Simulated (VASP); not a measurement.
# PbC2: what each functional gives, and what it costs, part 8 of 9

How does the gap of PbC2 depend on the functional? The cell is invented: it takes the structure of a Materials Project entry for CaC2 (space group 139 there), with some of its atoms replaced by other elements, volume scaled by an estimate. It may not be a known or stable phase. LASPH is on for some levels and off for others; the table marks which.

VASP 6.6.1, plane waves and PAW; the level of theory is named at each step.

So far, least gap on mesh and path (eV): step 3 (bands, level PBE, k 5×5×5) 1.81; step 10 (bands, level BLYP, k 5×5×5) 1.92; step 11 (bands, level TPSS, k 5×5×5) 1.86; step 13 (bands, level r2SCAN-EpsX, k 5×5×5) 2.76; step 14 (bands, level r2SCAN50, k 5×5×5) 4.58. The relaxed cell has a = 4.128, c = 6.755 Å (conventional setting).

## 15. Bands with PBE-EpsX, k 5×5×5

This step: PBE-EpsX, exact-exchange share 1/7.131; plane waves and PAW (Pb_d, C); invented cell (VASP 6.6.1).

Here the share of exact exchange is set to the inverse of the computed dielectric constant, since screening weakens exchange.

File INCAR:

```
SYSTEM = PbC2
PREC = Accurate
ENCUT = 520
EDIFF = 1E-06
NELM = 100
ISMEAR = 0
SIGMA = 0.02
LREAL = .FALSE.
ALGO = Normal
LHFCALC = .TRUE.
AEXX = 0.14
GGA = PE
LASPH = .TRUE.
PRECFOCK = Fast
HFRCUT = -1
LORBIT = 11
LWAVE = .FALSE.
LCHARG = .FALSE.
KPAR = 4
```

File POSCAR:

```
PbC2
1.0
   -2.0641848795      2.0641848795      3.3773085415
    2.0641848795     -2.0641848795      3.3773085415
    2.0641848795      2.0641848795     -3.3773085415
Pb C
1 2
Direct
    0.0000000000      0.0000000000      0.0000000000
    0.5940435273      0.5940435273      0.0000000000
    0.4059564727      0.4059564727      0.0000000000
```

File KPOINTS:

```
Automatic mesh
0
Gamma
5 5 5
0 0 0
```

File KPOINTS_OPT:

```
Line mode
6
Line-mode
Reciprocal
  0.00000000   0.00000000   0.00000000 GAMMA
  0.00000000   0.00000000   0.50000000 X

  0.00000000   0.00000000   0.50000000 X
 -0.18677800   0.18677800   0.50000000 Y

 -0.18677800   0.18677800   0.50000000 Y
 -0.34338900   0.34338900   0.34338900 S

 -0.34338900   0.34338900   0.34338900 S
  0.00000000   0.00000000   0.00000000 GAMMA

  0.00000000   0.00000000   0.00000000 GAMMA
  0.50000000   0.50000000  -0.50000000 Z

  0.50000000   0.50000000  -0.50000000 Z
  0.34338900   0.65661100  -0.34338900 S1

  0.34338900   0.65661100  -0.34338900 S1
  0.00000000   0.50000000   0.00000000 N

  0.00000000   0.50000000   0.00000000 N
  0.25000000   0.25000000   0.25000000 P

  0.25000000   0.25000000   0.25000000 P
  0.50000000   0.50000000  -0.18677800 Y1

  0.50000000   0.50000000  -0.18677800 Y1
  0.50000000   0.50000000  -0.50000000 Z

  0.00000000   0.00000000   0.50000000 X
  0.25000000   0.25000000   0.25000000 P
```

PAW data sets: Pb_d and C (PBE family, release 64).

The run is started by

```bash
mpirun -np 4 vasp_std
```

Numbers of over 12 decimals in the logs are rounded to 6 here.

Log:

```text
[banner, memory and clock lines left out]
running    4 mpi-ranks, on    1 nodes
[...]
LDA part: xc-table for (Slater+PW92), standard interpolation
 found WAVECAR, reading the header
 POSCAR, INCAR and KPOINTS ok, starting setup
[...]
HFRCUT set to (new)   11.976128
 reading WAVECAR
 the WAVECAR file was read successfully
 initial charge from wavefunction
 entering main loop
       N       E                     dE             d eps       ncg     rms          rms(c)
DAV:   1    -0.209138304195E+02   -0.20914E+02   -0.22902E-01   666   0.522E+00    0.390E-01
DAV:   2    -0.209159185554E+02   -0.20881E-02   -0.14118E-02   764   0.869E-01    0.235E-01
DAV:   3    -0.209157663559E+02    0.15220E-03   -0.57941E-04   866   0.267E-01    0.134E-01
DAV:   4    -0.209156975375E+02    0.68818E-04   -0.83025E-05   815   0.992E-02    0.767E-02
DAV:   5    -0.209156805580E+02    0.16980E-04   -0.20705E-05   715   0.478E-02    0.437E-02
DAV:   6    -0.209156759477E+02    0.46103E-05   -0.37078E-06   687   0.231E-02    0.249E-02
DAV:   7    -0.209156749919E+02    0.95586E-06   -0.10990E-06   361   0.128E-02
   1 F= -.20915675E+02 E0= -.20915675E+02  d E =-.142853E-18
 Start KPOINTS_OPT (optional k-point list driver)
k-point batch [1-18\66]
       N       E                     dE             ncg
DAV:   1     0.646309683618E+03   -0.10326E+05      548
DAV:   2    -0.272558817780E+04   -0.33719E+04      631
DAV:   3    -0.303826889331E+04   -0.31268E+03      666
DAV:   4    -0.305060423408E+04   -0.12335E+02      713
DAV:   5    -0.305089901699E+04   -0.29478E+00      795
DAV:   6    -0.305091353428E+04   -0.14517E-01      884
DAV:   7    -0.305091369548E+04   -0.16120E-03      780
DAV:   8    -0.305091369712E+04   -0.16365E-05      623
DAV:   9    -0.305091369737E+04   -0.25079E-06      606
[...]
k-point batch [55-66\66]
       N       E                     dE             ncg
DAV:   1     0.491228838613E+04   -0.83072E+04      360
DAV:   2     0.268292297373E+04   -0.22294E+04      423
DAV:   3     0.247470786023E+04   -0.20822E+03      409
DAV:   4     0.246543550272E+04   -0.92724E+01      481
DAV:   5     0.246517268031E+04   -0.26282E+00      584
DAV:   6     0.246516655236E+04   -0.61279E-02      568
DAV:   7     0.246516648500E+04   -0.67355E-04      584
DAV:   8     0.246516648424E+04   -0.76635E-06      432
```

Elapsed: 9.9 min, on 4 MPI ranks of Intel Xeon 6975P-C (Granite Rapids), shared host; peak memory 0.96 GiB.

Parts of OUTCAR (step 15):

```text
 POSITION                                       TOTAL-FORCE (eV/Angst)
 -----------------------------------------------------------------------------------
      0.00000      0.00000      0.00000        -0.000000     -0.000000      0.000000
      0.00000      0.00000      4.01254         0.000000      0.000000     -0.478700
      0.00000      0.00000      2.74208        -0.000000     -0.000000      0.478700
 -----------------------------------------------------------------------------------
    total drift:                                0.000000      0.000000     -0.000000

  FREE ENERGIE OF THE ION-ELECTRON SYSTEM (eV)
  ---------------------------------------------------
  free  energy   TOTEN  =       -20.9156749919 eV

  energy  without entropy=      -20.9156749919  energy(sigma->0) =      -20.91567499

[... 2 parts as in an earlier step ...]

[... 1 further part left out ...]
[key lines of the parts left out:]
E-fermi :   3.1941
```

Electronic bands along the path, in eV, zero at the valence-band top; v1 is the highest filled band, c1 the lowest empty one:

```csv
point,v4,v3,v2,v1,c1,c2
Γ,-4.15,-2.56,-2.56,-0.21,4.65,4.83
0.40 of the way,-4.50,-2.93,-1.96,-0.28,3.89,3.92
X,-5.17,-4.88,-3.63,-0.65,3.02,5.72
0.40 of the way,-5.27,-4.81,-3.32,-0.64,3.11,5.35
Y,-5.71,-4.47,-2.21,-0.67,3.57,4.16
0.60 of the way,-6.06,-3.51,-1.64,-1.18,3.98,4.12
S,-6.14,-2.80,-2.10,-1.23,4.19,4.27
0.60 of the way,-4.54,-2.29,-2.27,0.00,3.35,3.87
Γ,-4.15,-2.56,-2.56,-0.21,4.65,4.83
0.60 of the way,-4.56,-3.12,-3.12,-1.97,5.45,5.45
Z,-6.73,-3.40,-3.40,-0.87,6.12,6.49
0.60 of the way,-6.51,-3.16,-2.85,-1.00,5.09,5.15
S1,-6.14,-2.80,-2.10,-1.23,4.19,4.27
0.60 of the way,-4.89,-2.38,-2.29,-1.17,3.03,4.11
N,-3.85,-3.31,-2.25,-0.80,2.53,3.78
0.40 of the way,-3.84,-3.55,-2.66,-1.99,3.51,4.28
P,-4.32,-4.32,-3.34,-2.73,4.24,4.24
0.40 of the way,-4.59,-4.37,-3.61,-1.67,3.58,5.02
Y1,-5.71,-4.47,-2.21,-0.67,3.57,4.16
0.40 of the way,-6.30,-3.90,-1.83,-1.12,4.53,4.54
Z,-6.73,-3.40,-3.40,-0.87,6.12,6.49
jump to X,-5.17,-4.88,-3.63,-0.65,3.02,5.72
0.60 of the way,-4.66,-4.26,-3.94,-1.72,3.53,5.03
P,-4.32,-4.32,-3.34,-2.73,4.24,4.24
```

Of the projections kept (Pb, C), the largest for each band there; the rest of the weight can lie on other orbitals:

```csv
point,v4,v3,v2,v1,c1,c2
Γ,C 0.97,C 0.90,C 0.90,C 0.66,Pb 0.95,C 0.90
X,C 0.90,C 0.71,C 0.78,C 0.83,C 0.82,Pb 0.78
Y,C 0.86,C 0.74,C 0.84,C 0.80,C 0.75,Pb 0.78
S,C 0.84,C 0.89,C 0.61,C 0.93,Pb 0.61,C 0.67
Γ,C 0.97,C 0.90,C 0.90,C 0.66,Pb 0.95,C 0.90
Z,C 0.81,C 0.84,C 0.84,C 0.96,Pb 0.50,Pb 1.00
```

The electronic bands as a text plot (rows in eV, shown from -8.0 to 6.5 only; labels by their first letter):

```
    6.2 |                           ++++                    ++
    5.6 |       +++                +                       ++ +
    5.0 |+     +             ++++++     +            ++    +   +
    4.4 |++  ++    +  ++       +         ++++   +++++  ++ +     +
    3.8 | +++++     +++ ++  +++           +  +++++  ++  ++     ++
    3.2 |      +++++    +++++              ++         ++      +
    2.6 |                                    +++
    2.0 |
    1.4 |
    0.8 |
    0.2 | *                 ***
   -0.5 |* *********      **   *                       **
   -1.1 |           ******      **  ******  ****      *  ******
   -1.7 |           *** ****              **         *   **    *
   -2.3 |******        *********  **     * ******   *   *  *    *
   -2.9 | ***      *   *        ****    ***  *  ****  **    *
   -3.5 |    ******   *           * ****      *** ****     **** *
   -4.1 |**    *    **       *****           *********   **    **
   -4.7 |  **** ****        *      *        *       *****     ***
   -5.3 |      *****      **               *           *      *
   -5.9 |           ******          **    *             **
   -6.5 |                             ****                ****
   -7.1 |       **                    **                    ***
   -7.7 |*     *  *****        *** ***  **        **********   **
         Γ       X  Y  S       Γ      Z   S   N    P    Y   Z|X P
```

The gap is 2.53 eV, indirect. Against PBE that is +0.73 eV; this run took 46 times the core time, on fewer points of the path.

## 16. Bands with PBE + SOC

This step: PBE, spin-orbit coupling; plane waves and PAW (Pb_d, C); invented cell (VASP 6.6.1).

Spin-orbit coupling needs spinors and the noncollinear program, where each band holds one electron.

Edit INCAR of step 15 so:

```diff
@@ -9,8 +9,9 @@
 ALGO = Normal
-LHFCALC = .TRUE.
-AEXX = 0.14
 GGA = PE
+LNONCOLLINEAR = .TRUE.
+MAGMOM = 0 0 0 0 0 0 0 0 0
+NBANDS = 34
+GGA_COMPAT = .FALSE.
 LASPH = .TRUE.
-PRECFOCK = Fast
-HFRCUT = -1
+LSORBIT = .TRUE.
 LORBIT = 11
```

POSCAR is that of step 15.

File KPOINTS:

```
Automatic mesh
0
Gamma
7 7 7
0 0 0
```

Edit KPOINTS_OPT of step 15 so:

```diff
@@ -1,3 +1,3 @@
 Line mode
-6
+16
 Line-mode
```

The run is started by

```bash
mpirun -np 4 vasp_ncl
```

Log:

```text
[... set-up lines as in an earlier step ...]
 entering main loop
       N       E                     dE             d eps       ncg     rms          rms(c)
DAV:   1     0.225156816383E+03    0.22516E+03   -0.99301E+03  2720   0.137E+03
DAV:   2     0.660467925020E+01   -0.21855E+03   -0.20560E+03  2848   0.380E+02
DAV:   3    -0.204253831889E+02   -0.27030E+02   -0.25912E+02  3600   0.148E+02
DAV:   4    -0.219080461964E+02   -0.14827E+01   -0.14692E+01  3316   0.358E+01
[...]
DAV:  12    -0.187061937867E+02   -0.61290E-04   -0.10647E-04  2928   0.963E-02    0.145E-02
DAV:  13    -0.187061938584E+02   -0.71654E-07   -0.13733E-05  3894   0.508E-02    0.589E-03
DAV:  14    -0.187061941989E+02   -0.34059E-06   -0.31485E-06  2514   0.130E-02
   1 F= -.18706194E+02 E0= -.18706194E+02  d E =-.810052E-26  mag=     0.0000    -0.0000     0.0000
 Start KPOINTS_OPT (optional k-point list driver)
k-point batch [1-40\176]
       N       E                     dE             ncg
DAV:   1     0.358844683684E+04   -0.19560E+05     2720
DAV:   2    -0.479046869901E+04   -0.83789E+04     2832
DAV:   3    -0.578762235934E+04   -0.99715E+03     3674
DAV:   4    -0.583755500890E+04   -0.49933E+02     3168
DAV:   5    -0.583971731256E+04   -0.21623E+01     3952
DAV:   6    -0.583974628616E+04   -0.28974E-01     3320
DAV:   7    -0.583974693370E+04   -0.64754E-03     4064
DAV:   8    -0.583974694283E+04   -0.91217E-05     3228
DAV:   9    -0.583974694302E+04   -0.19481E-06     2096
[...]
k-point batch [161-176\176]
       N       E                     dE             ncg
DAV:   1     0.181847325187E+05   -0.10627E+05     1088
DAV:   2     0.147969694499E+05   -0.33878E+04     1146
DAV:   3     0.144139828882E+05   -0.38299E+03     1402
DAV:   4     0.143934188296E+05   -0.20564E+02     1224
DAV:   5     0.143925486215E+05   -0.87021E+00     1576
DAV:   6     0.143925327204E+05   -0.15901E-01     1316
DAV:   7     0.143925324312E+05   -0.28917E-03     1616
DAV:   8     0.143925324264E+05   -0.48155E-05     1296
DAV:   9     0.143925324263E+05   -0.77369E-07      856
```

Wall time 89 s (4 MPI ranks); peak memory 1.9 GiB; 5.9 min of CPU time.

From OUTCAR (step 16):

```text
  Total        0.0103609      0.0103609     -0.0973256      0.0000000      0.0000000      0.0000000
  in kB        0.2883892      0.2883892     -2.7090033      0.0000000      0.0000000      0.0000000
  external PRESSURE =      -0.7107416 kB  Pullay stress =       0.0000000 kB

 POSITION                                       TOTAL-FORCE (eV/Angst)
 -----------------------------------------------------------------------------------
      0.00000      0.00000      0.00000         0.000000      0.000000      0.000000
      0.00000      0.00000      4.01254         0.000000      0.000000      0.003808
      0.00000      0.00000      2.74208        -0.000000     -0.000000     -0.003808
 -----------------------------------------------------------------------------------
    total drift:                               -0.000000      0.000000     -0.000000

  FREE ENERGIE OF THE ION-ELECTRON SYSTEM (eV)
  ---------------------------------------------------
  free  energy   TOTEN  =       -18.7061941989 eV

  energy  without entropy=      -18.7061941989  energy(sigma->0) =      -18.70619420

 magnetization (x)
# of ion       s       p       d       tot
------------------------------------------
    1        0.000  -0.000   0.000  -0.000
    2        0.000   0.000   0.000   0.000
    3        0.000   0.000   0.000   0.000
--------------------------------------------------
tot          0.000  -0.000   0.000  -0.000

 magnetization (y)
# of ion       s       p       d       tot
------------------------------------------
    1        0.000   0.000  -0.000   0.000
    2        0.000   0.000   0.000   0.000
    3        0.000   0.000   0.000   0.000
--------------------------------------------------
tot          0.000   0.000  -0.000   0.000

 magnetization (z)
# of ion       s       p       d       tot
------------------------------------------
    1        0.000   0.000   0.000   0.000
    2        0.000   0.000   0.000   0.000
    3        0.000   0.000   0.000   0.000
--------------------------------------------------
tot          0.000   0.000   0.000   0.000

[... 1 part as in an earlier step ...]

[... 2 further parts left out ...]
[key lines of the parts left out:]
E-fermi :   3.8235
```

LASPH is switched on together with spin-orbit coupling, so the change from the scalar run holds both. VASP adds spin-orbit coupling inside the spheres on scalar-relativistic partial waves, which describe the 6p1/2 states imperfectly, so such gaps can be off by a tenth of an eV or more.

The electronic bands at the labelled points (eV, zero at the valence-band top; v1 is the highest filled band, c1 the lowest empty one):

```csv
point,v4,v3,v2,v1,c1,c2,c3,c4
Γ,-2.36,-2.36,-0.14,-0.14,3.12,3.12,3.84,3.84
0.47 of the way,-1.85,-1.85,-0.43,-0.43,2.37,2.37,2.96,2.96
X,-3.41,-3.41,-0.49,-0.49,2.22,2.22,3.74,3.74
0.53 of the way,-2.92,-2.92,-0.48,-0.48,2.33,2.33,3.58,3.58
Y,-2.06,-2.06,-0.55,-0.55,2.54,2.54,3.17,3.17
0.53 of the way,-1.54,-1.54,-0.95,-0.95,2.62,2.62,3.40,3.40
S,-2.03,-2.03,-1.01,-1.01,2.76,2.76,3.61,3.61
0.47 of the way,-1.88,-1.88,-0.13,-0.13,1.80,1.80,2.70,2.70
Γ,-2.36,-2.36,-0.14,-0.14,3.12,3.12,3.84,3.84
0.47 of the way,-2.71,-2.71,-2.09,-2.09,3.71,3.71,4.29,4.29
Z,-3.11,-3.11,-0.66,-0.66,4.28,4.28,5.78,5.78
0.53 of the way,-2.78,-2.78,-0.76,-0.76,3.65,3.65,4.60,4.60
S1,-2.03,-2.03,-1.01,-1.01,2.76,2.76,3.61,3.61
0.53 of the way,-1.88,-1.88,-1.29,-1.29,2.04,2.04,3.17,3.17
N,-2.12,-2.12,-0.83,-0.83,1.50,1.50,2.95,2.95
0.47 of the way,-2.48,-2.48,-2.17,-2.17,2.61,2.61,3.36,3.36
P,-3.07,-3.07,-2.42,-2.42,3.21,3.21,3.38,3.38
0.47 of the way,-3.24,-3.24,-1.27,-1.27,2.64,2.64,3.73,3.73
Y1,-2.06,-2.06,-0.55,-0.55,2.54,2.54,3.17,3.17
0.47 of the way,-1.96,-1.96,-0.86,-0.86,3.23,3.23,4.10,4.10
Z,-3.11,-3.11,-0.66,-0.66,4.28,4.28,5.78,5.78
jump to X,-3.41,-3.41,-0.49,-0.49,2.22,2.22,3.74,3.74
0.47 of the way,-3.59,-3.59,-1.15,-1.15,2.51,2.51,3.86,3.86
P,-3.07,-3.07,-2.42,-2.42,3.21,3.21,3.38,3.38
```

Of the projections kept (Pb, C), the largest for each band there; the rest of the weight can lie on other orbitals:

```csv
point,v4,v3,v2,v1,c1,c2,c3,c4
Γ,C 0.92,C 0.92,C 0.69,C 0.69,Pb 0.90,Pb 0.90,C 0.91,C 0.91
X,C 0.78,C 0.78,C 0.84,C 0.84,C 0.83,C 0.83,Pb 0.61,Pb 0.61
Y,C 0.83,C 0.83,C 0.82,C 0.82,C 0.56,C 0.56,Pb 0.60,Pb 0.60
S,C 0.62,C 0.62,C 0.93,C 0.93,Pb 0.57,Pb 0.57,C 0.61,C 0.61
Γ,C 0.92,C 0.92,C 0.69,C 0.69,Pb 0.90,Pb 0.90,C 0.91,C 0.91
Z,C 0.85,C 0.85,C 0.96,C 0.96,Pb 0.63,Pb 0.63,Pb 0.95,Pb 0.95
```

The gap is 1.50 eV, indirect. Against PBE that is -0.31 eV, on another mesh; this run took 7.0 times the core time.

(Part 8 of 9 ends here.)

[Lines on the potential files, build, host, timing and source positions are cut from VASP's logs without a mark.]

[Logs are printed without paths, hosts, clocks, repeated set-up lines and the standing remarks that a program may print on its own settings, such as how far it seeks lower states.]

[Hosts, paths, dates, database ids (printed as entryN), source tags and the programs' standing remarks are cut or masked in the printed files.]

[A measured line is paired with the nearest computed mode of its activity, which favours agreement.]

[In band tables of VASP the shares of atoms and orbitals are scaled to a sum of 1 inside the atoms' spheres.]
